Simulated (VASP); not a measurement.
# A VASP study of InBi (SCAN): structure first, properties next

Aim: relax InBi with SCAN, compute its properties on that cell and hold them against experiment. The steps: relaxing cell and atoms (SCAN), single point with fields (SCAN), bands along the symmetry lines (SCAN), density of states (SCAN), band structure (SCAN + SOC) and independent-particle dielectric function (SCAN). Left out of this account: 2 further runs (phonons: its modes failed a check; bands with SCAN: it diverged and was aborted). The start is a cell from a database of measured crystal structures.

Method: SCAN; plane waves and PAW (In_d, Bi_d), in the first sound run; inputs show where later runs differ, in VASP 6.6.1.

The experiments to compare with:

For InBi, tetragonal P4/nmm (powder from Bridgman-grown crystal), “Magnetotransport Properties and Fermi Surface Topology of Nodal line Semimetal InBi” (2022, arxiv:2210.16527) gives, by powder XRD refinement: lattice constant a 5.01 ± 0.02 Å [a and b printed with different precision (5.01(2) vs 5.012(2)) for a tetragonal cell …].

**1. Starting point**

Before any relaxation, the start is as follows. The structure is tetragonal, space group P4/nmm (No. 129). The conventional cell has a = 5.005 Å, b = 5.005 Å, c = 4.771 Å, α = 90.00°, β = 90.00°, γ = 90.00°. In has 4 Bi at 3.13 Å nearest. Bi has 4 In at 3.13 Å nearest. Farther neighbours are not listed.

**2. Relaxing cell and atoms (SCAN)**

Properties are meant for the cell that this level of theory prefers, so cell and atoms are relaxed first (ISIF = 3) until forces and stress are small; EDIFFG sets the threshold. SCAN adds the kinetic-energy density; it is numerically more delicate than r2SCAN.

INCAR

```
SYSTEM = InBi
PREC = Accurate
ENCUT = 400
EDIFF = 1E-06
NELM = 100
ISMEAR = 1
SIGMA = 0.2
LREAL = .FALSE.
ALGO = Normal
METAGGA = SCAN
LASPH = .TRUE.
NBANDS = 34
LORBIT = 11
LWAVE = .FALSE.
LCHARG = .FALSE.
KPAR = 4
IBRION = 2
NSW = 60
ISIF = 3
EDIFFG = -0.01
```

POSCAR

```
InBi
1.0
    5.0050000000      0.0000000000      0.0000000000
    0.0000000000      5.0050000000      0.0000000000
    0.0000000000      0.0000000000      4.7710000000
In Bi
2 2
Direct
    0.0000000000      0.0000000000      0.0000000000
    0.5000000000      0.5000000000      0.0000000000
    0.0000000000      0.5000000000      0.3930000000
    0.5000000000      0.0000000000      0.6070000000
```

KPOINTS

```
Automatic mesh
0
Gamma
5 5 5
0 0 0
```

The projector-augmented-wave data sets are In_d and Bi_d (PBE family, release 64).

Run with:

```sh
> mpirun -np 4 vasp_std
```

Output:

```text
[banner, memory and clock lines left out]
running    4 mpi-ranks, on    1 nodes
 distrk:  each k-point on    1 cores,    4 groups
 distr:  one band on    1 cores,    1 groups

 POSCAR found type information on POSCAR InBi
 POSCAR found :  2 types and       4 ions
|                                                                             |
|               ----> ADVICE to this user running VASP <----                  |
|                                                                             |
|     You enforced a specific xc type in the INCAR file but a different       |
|     [... a line on the potential file left out ...]
|     I HOPE YOU KNOW WHAT YOU ARE DOING!                                     |
|                                                                             |

 LDA part: xc-table for (None), standard interpolation
 POSCAR, INCAR and KPOINTS ok, starting setup
 FFT: planning ... GRIDC
 FFT: planning ... GRID_SOFT
 FFT: planning ... GRID
 WAVECAR not read
 entering main loop
       N       E                     dE             d eps       ncg     rms          rms(c)
DAV:   1     0.364515526504E+03    0.36452E+03   -0.25260E+04  1224   0.186E+03
DAV:   2    -0.171318150830E+03   -0.53583E+03   -0.53042E+03  1234   0.499E+02
DAV:   3    -0.232050558696E+03   -0.60732E+02   -0.60090E+02  1460   0.203E+02
DAV:   4    -0.234651510739E+03   -0.26010E+01   -0.25887E+01  1410   0.466E+01
DAV:   5    -0.234801986445E+03   -0.15048E+00   -0.15045E+00  2004   0.902E+00    0.374E+00
DAV:   6    -0.223866365085E+03    0.10936E+02   -0.50320E+00  1418   0.321E+01    0.182E+00
DAV:   7    -0.223858147621E+03    0.82175E-02   -0.50869E-01  1300   0.523E+00    0.134E+00
DAV:   8    -0.223853343190E+03    0.48044E-02   -0.84394E-02  1312   0.238E+00    0.692E-01
DAV:   9    -0.223867438068E+03   -0.14095E-01   -0.75596E-02  1428   0.196E+00    0.336E-01
DAV:  10    -0.223866645190E+03    0.79288E-03   -0.15596E-02  1502   0.767E-01    0.536E-01
DAV:  11    -0.223864272909E+03    0.23723E-02   -0.34804E-03  1538   0.418E-01    0.759E-01
DAV:  12    -0.223865854553E+03   -0.15816E-02   -0.57006E-03  1254   0.541E-01    0.418E-01
DAV:  13    -0.223876217804E+03   -0.10363E-01   -0.43067E-02  1244   0.174E+00    0.123E+00
DAV:  14    -0.223865572862E+03    0.10645E-01   -0.44738E-02  1236   0.145E+00    0.495E-01
DAV:  15    -0.223866620209E+03   -0.10473E-02   -0.45506E-03  1244   0.446E-01    0.367E-01
DAV:  16    -0.223865495073E+03    0.11251E-02   -0.21177E-03  1240   0.288E-01    0.311E-01
DAV:  17    -0.223865356988E+03    0.13809E-03   -0.27856E-04  1428   0.138E-01    0.227E-01
DAV:  18    -0.223865198832E+03    0.15816E-03   -0.44625E-04  1254   0.150E-01    0.128E-01
DAV:  19    -0.223865161443E+03    0.37389E-04   -0.31168E-04  1404   0.138E-01    0.220E-02
DAV:  20    -0.223865147493E+03    0.13950E-04   -0.98316E-05  1240   0.684E-02    0.290E-02
DAV:  21    -0.223865156753E+03   -0.92603E-05   -0.29640E-05  1256   0.345E-02    0.203E-02
DAV:  22    -0.223865170840E+03   -0.14087E-04   -0.16983E-05  1272   0.277E-02    0.825E-03
DAV:  23    -0.223865171665E+03   -0.82465E-06   -0.27927E-06  1004   0.970E-03
   1 F= -.22386517E+03 E0= -.22386682E+03  d E =-.223865E+03
 curvature:   0.00 expect dE= 0.000E+00 dE for cont linesearch  0.000E+00
 trial: gam= 0.00000 g(F)=  0.185E-02 g(S)=  0.114E-01 ort = 0.000E+00 (trialstep = 0.100E+01)
 search vector abs. value=  0.133E-01
 bond charge predicted
       N       E                     dE             d eps       ncg     rms          rms(c)
DAV:   1    -0.223945090104E+03   -0.79919E-01   -0.30800E+00  1418   0.137E+01    0.131E+00
DAV:   2    -0.223900955842E+03    0.44134E-01   -0.22647E-01  1360   0.446E+00    0.769E-01
DAV:   3    -0.223876034437E+03    0.24921E-01   -0.74483E-02  1508   0.240E+00    0.198E-01
DAV:   4    -0.223876730979E+03   -0.69654E-03   -0.12812E-02  1392   0.865E-01    0.121E-01
DAV:   5    -0.223876219974E+03    0.51100E-03   -0.29653E-03  1434   0.423E-01    0.491E-02
DAV:   6    -0.223876254835E+03   -0.34862E-04   -0.44077E-04  1682   0.187E-01    0.396E-02
DAV:   7    -0.223876270052E+03   -0.15216E-04   -0.59360E-05  1564   0.511E-02    0.243E-02
DAV:   8    -0.223876278856E+03   -0.88040E-05   -0.78484E-06  1224   0.196E-02    0.650E-03
DAV:   9    -0.223876280331E+03   -0.14751E-05   -0.35363E-06  1064   0.142E-02    0.390E-03
DAV:  10    -0.223876280349E+03   -0.18426E-07   -0.49331E-07   642   0.609E-03
   2 F= -.22387628E+03 E0= -.22387816E+03  d E =-.111087E-01
[... from here on, the cycles between the ionic steps are left out ...]
   3 F= -.22388271E+03 E0= -.22388379E+03  d E =-.175354E-01
   4 F= -.22388739E+03 E0= -.22388800E+03  d E =-.468539E-02
   5 F= -.22388772E+03 E0= -.22388814E+03  d E =-.501289E-02
   6 F= -.22388986E+03 E0= -.22389058E+03  d E =-.213966E-02
   7 F= -.22389164E+03 E0= -.22389285E+03  d E =-.391578E-02
   8 F= -.22389182E+03 E0= -.22389327E+03  d E =-.410251E-02
   9 F= -.22389237E+03 E0= -.22389376E+03  d E =-.547531E-03
  10 F= -.22389236E+03 E0= -.22389375E+03  d E =-.542457E-03
  11 F= -.22389265E+03 E0= -.22389392E+03  d E =-.280636E-03
 ZBRENT: can't locate minimum, use default step
 trial-energy change:   -0.000281  1 .order   -0.000280   -0.000316   -0.000245
 step:   4.2492(harm=  4.7621)  dis= 0.01187  next Energy=  -223.893072 (dE=-0.708E-03)
 bond charge predicted
       N       E                     dE             d eps       ncg     rms          rms(c)
DAV:   1    -0.223921510477E+03   -0.28865E-01   -0.15680E+00  1614   0.813E+00    0.469E-01
DAV:   2    -0.223894797940E+03    0.26713E-01   -0.99260E-02  1224   0.291E+00    0.247E-01
DAV:   3    -0.223893267017E+03    0.15309E-02   -0.14337E-02  1368   0.104E+00    0.726E-02
DAV:   4    -0.223893179432E+03    0.87585E-04   -0.12640E-03  1506   0.288E-01    0.368E-02
DAV:   5    -0.223893117022E+03    0.62410E-04   -0.15269E-04  1308   0.990E-02    0.198E-02
DAV:   6    -0.223893092514E+03    0.24507E-04   -0.40292E-05  1508   0.414E-02    0.123E-02
DAV:   7    -0.223893084614E+03    0.78998E-05   -0.11973E-05  1114   0.264E-02    0.331E-03
DAV:   8    -0.223893081438E+03    0.31764E-05   -0.21044E-06  1004   0.117E-02    0.147E-03
DAV:   9    -0.223893082597E+03   -0.11594E-05   -0.28261E-07   632   0.422E-03    0.915E-04
DAV:  10    -0.223893083617E+03   -0.10197E-05   -0.10394E-07   624   0.298E-03    0.333E-04
DAV:  11    -0.223893084039E+03   -0.42229E-06   -0.40675E-08   622   0.172E-03
  12 F= -.22389308E+03 E0= -.22389399E+03  d E =-.719145E-03
 curvature:  -3.27 expect dE=-0.105E-03 dE for cont linesearch -0.379E-04
 trial: gam=-0.12809 g(F)=  0.185E-05 g(S)=  0.303E-04 ort = 0.694E-04 (trialstep = 0.170E+01)
 search vector abs. value=  0.212E-04
 reached required accuracy - stopping structural energy minimisation
```

It took 3.5 min on 4 MPI ranks of Intel Xeon 6975P-C (Granite Rapids), shared host; peak memory 0.91 GiB.

Lines that name or quote the potential files are left out of all logs, and their timing lines are given in words.

Parts of OUTCAR (step 2):

```text
ion  position               nearest neighbor table
   1  0.000  0.000  0.000-   3 3.13   4 3.13   3 3.13   4 3.13   2 3.54   2 3.54   2 3.54   2 3.54
                             4 3.83   4 3.83   3 3.83   3 3.83
   2  0.500  0.500  0.000-   3 3.13   4 3.13   4 3.13   3 3.13   1 3.54   1 3.54   1 3.54   1 3.54
                             4 3.83   4 3.83   3 3.83   3 3.83
   3  0.000  0.500  0.393-   1 3.13   2 3.13   1 3.13   2 3.13   4 3.68   4 3.68   4 3.68   4 3.68
                             2 3.83   1 3.83   2 3.83   1 3.83
   4  0.500  0.000  0.607-   1 3.13   2 3.13   2 3.13   1 3.13   3 3.68   3 3.68   3 3.68   3 3.68
                             1 3.83   2 3.83   1 3.83   2 3.83

  LATTYP: Found a simple tetragonal cell.
 ALAT       =     5.0050000000
 C/A-ratio  =     0.9532467532

 Subroutine GETGRP returns: Found 16 space group operations
 (whereof  8 operations were pure point group operations)

The static configuration has the point symmetry D_2d.
 The point group associated with its full space group is D_4h.

 Found     18 irreducible k-points:

   k-points           NKPTS =     18   k-points in BZ     NKDIM =     18   number of bands    NBANDS=     34

   dimension x,y,z NGX =    36 NGY =   36 NGZ =   32
   dimension x,y,z NGXF=    72 NGYF=   72 NGZF=   64

   ENCUT  =  400.0 eV  29.40 Ry    5.42 a.u.   8.16  8.16  7.78*2*pi/ulx,y,z

   NELECT =      56.0000    total number of electrons

 k-points in reciprocal lattice and weights: Automatic mesh
   0.00000000  0.00000000  0.00000000       0.008
   0.20000000  0.00000000  0.00000000       0.032
   0.40000000  0.00000000  0.00000000       0.032
   0.20000000  0.20000000  0.00000000       0.032
   0.40000000  0.20000000  0.00000000       0.064
   0.40000000  0.40000000  0.00000000       0.032
   0.00000000  0.00000000  0.20000000       0.016
   0.20000000  0.00000000  0.20000000       0.064
   0.40000000  0.00000000  0.20000000       0.064
[...]
0.40000000  0.20000000  0.40000000       0.128
   0.40000000  0.40000000  0.40000000       0.064

 average (electrostatic) potential at core
       1-100.0075       2-100.0075       3-109.7241       4-109.7241

 E-fermi :   6.5200

 k-point     1 :       0.0000    0.0000    0.0000
  band No.  band energies     occupation
    ...
     23       1.9725      2.00000
     24       3.2512      2.00000
     25       3.2512      2.00000
     26       4.0153      2.00000
     27       4.8232      2.00000
     28       7.4989     -0.00000
     29       7.6931     -0.00000
     30       7.6931     -0.00000
     31      10.0959     -0.00000
     32      10.0959     -0.00000
    ...

 k-point     2 :       0.2000    0.0000    0.0000
  band No.  band energies     occupation
    ...
     24       2.1590      2.00000
     25       3.5444      2.00000
     26       4.7094      2.00000
     27       5.8645      2.00004
     28       6.0945      2.01035
     29       7.0009     -0.00351
     30       8.8496     -0.00000
     31       9.0429     -0.00000
     32       9.9158     -0.00000
     33      10.3527     -0.00000
    ...

 k-point     3 :       0.4000    0.0000    0.0000
  band No.  band energies     occupation
    ...
     24       1.9929      2.00000
     25       4.3838      2.00000
     26       4.6809      2.00000
     27       4.8038      2.00000
     28       5.6393      2.00000
     29       8.1165     -0.00000
     30       8.7861     -0.00000
     31       8.8044     -0.00000
     32       9.8712     -0.00000
     33      11.0731      0.00000
    ...

  Total       -0.0228831     -0.0228831      0.0382251      0.0000000      0.0000000     -0.0000000
  in kB       -0.3043746     -0.3043746      0.5084423      0.0000000      0.0000000     -0.0000000
  external PRESSURE =      -0.0334356 kB  Pullay stress =       0.0000000 kB

  energy-cutoff  :      400.00
  volume of cell :      120.45
      direct lattice vectors                 reciprocal lattice vectors
     4.942014657  0.000000000  0.000000000     0.202346628  0.000000000  0.000000000
     0.000000000  4.942014657  0.000000000     0.000000000  0.202346628  0.000000000
     0.000000000 -0.000000000  4.931839671     0.000000000 -0.000000000  0.202764093

 POSITION                                       TOTAL-FORCE (eV/Angst)
 -----------------------------------------------------------------------------------
      0.00000      0.00000      0.00000         0.000000     -0.000000      0.000000
      2.47101      2.47101      0.00000        -0.000000      0.000000      0.000000
      0.00000      2.47101      1.87730         0.000000      0.000000     -0.004380
      2.47101     -0.00000      3.05454        -0.000000     -0.000000      0.004380
 -----------------------------------------------------------------------------------
    total drift:                                0.000000      0.000000      0.000000

  FREE ENERGIE OF THE ION-ELECTRON SYSTEM (eV)
  ---------------------------------------------------
  free  energy   TOTEN  =      -223.8930840394 eV

  energy  without entropy=     -223.8957941822  energy(sigma->0) =     -223.89398742

 reached required accuracy - stopping structural energy minimisation

 total charge
# of ion       s       p       d       tot
------------------------------------------
    1        0.973   0.536   9.851  11.360
    2        0.973   0.536   9.851  11.360
    3        1.561   1.338   9.909  12.808
    4        1.561   1.338   9.909  12.808
--------------------------------------------------
tot          5.068   3.748  39.520  48.336

[... 3 further parts left out ...]
```

CONTCAR:

```
InBi
   1.00000000000000
     4.9420146570927876    0.0000000000000000    0.0000000000000000
     0.0000000000000000    4.9420146570927876    0.0000000000000000
     0.0000000000000000   -0.0000000000000000    4.9318396706338605
  In              Bi
     2     2
Direct
     0.0000000000000000    0.0000000000000000    0.0000000000000000
     0.5000000000000000    0.5000000000000000    0.0000000000000000
     0.0000000000000000    0.5000000000000000    0.3806499563828810
     0.5000000000000000    0.0000000000000000    0.6193500436171189
```

The k-mesh is coarse for a metal. The PAW data sets were made with PBE, which is usual practice but a small mismatch for other functionals. The run keeps the 16 symmetry operations of its start, so it cannot find a distortion of lower symmetry.

Step by step:

| step | energy less that of the first step (eV) | largest force (eV/Å) | pressure (GPa) | volume (Å³) |
| --- | --- | --- | --- | --- |
| 1 | 0.0000 | 0.1386 | -0.18 | 119.51 |
| 2 | -0.0111 | 0.1281 | 0.15 | 118.93 |
| 3 | -0.0175 | 0.0894 | 0.81 | 117.71 |
| 4 | -0.0222 | 0.1079 | 0.33 | 118.99 |
| 5 | -0.0225 | 0.1149 | 0.17 | 119.39 |
| 6 | -0.0247 | 0.0991 | 0.06 | 119.74 |
| 7 | -0.0265 | 0.0773 | -0.11 | 120.26 |
| 8 | -0.0266 | 0.0681 | -0.18 | 120.49 |
| 9 | -0.0272 | 0.0299 | 0.05 | 120.05 |
| 10 | -0.0272 | 0.0274 | 0.07 | 120.03 |
| 11 | -0.0275 | 0.0207 | 0.05 | 120.14 |
| 12 | -0.0279 | 0.0044 | 0.00 | 120.45 |

| conventional cell, symmetrised | before | after | change |
| --- | --- | --- | --- |
| a (Å) | 5.005 | 4.942 | -1.3 % |
| b (Å) | 5.005 | 4.942 | -1.3 % |
| c (Å) | 4.771 | 4.932 | +3.4 % |
| volume (Å³/atom) | 29.88 | 30.11 | +0.8 % |

The atoms that moved most (Å, as changes of fractional coordinates times the final cell):

| atom | dx | dy | dz | length |
| --- | --- | --- | --- | --- |
| Bi4 | 0.000 | 0.000 | 0.061 | 0.061 |
| Bi3 | 0.000 | 0.000 | -0.061 | 0.061 |

Final coordinates:

```xyz
4
Lattice="4.9420 0.0000 0.0000 0.0000 4.9420 0.0000 0.0000 0.0000 4.9318" Properties=species:S:1:pos:R:3 pbc="T T T"
In    0.0000    0.0000    0.0000
In    2.4710    2.4710    0.0000
Bi    0.0000    2.4710    1.8773
Bi    2.4710    0.0000    3.0545
```

This step gave:

- electrons: 56
- bands: 34
- irreducible k-points: 18
- symmetry operations: 16
- free energy (TOTEN): -223.8931 eV
- energy at zero smearing: -223.8940 eV
- Fermi energy: 6.52 eV
- pressure: -0.003344 GPa
- metallic: yes
- SCF cycles over all ionic steps: 129

It ends with a largest force of 0.004 eV/Å and a pressure of 0.00 GPa. The volume lies +0.8 % from that of the database's start.

(Continued in part 2 of 5.)

[Lines on the potential files, build, host, timing and source positions are cut from VASP's logs without a mark.]

[Logs are printed without paths, hosts, clocks, repeated set-up lines and the standing remarks that a program may print on its own settings, such as how far it seeks lower states.]

[Hosts, paths, dates, database ids (printed as entryN), source tags and the programs' standing remarks are cut or masked in the printed files.]

[A measured line is paired with the nearest computed mode of its activity, which favours agreement.]

[In band tables of VASP the shares of atoms and orbitals are scaled to a sum of 1 inside the atoms' spheres.]
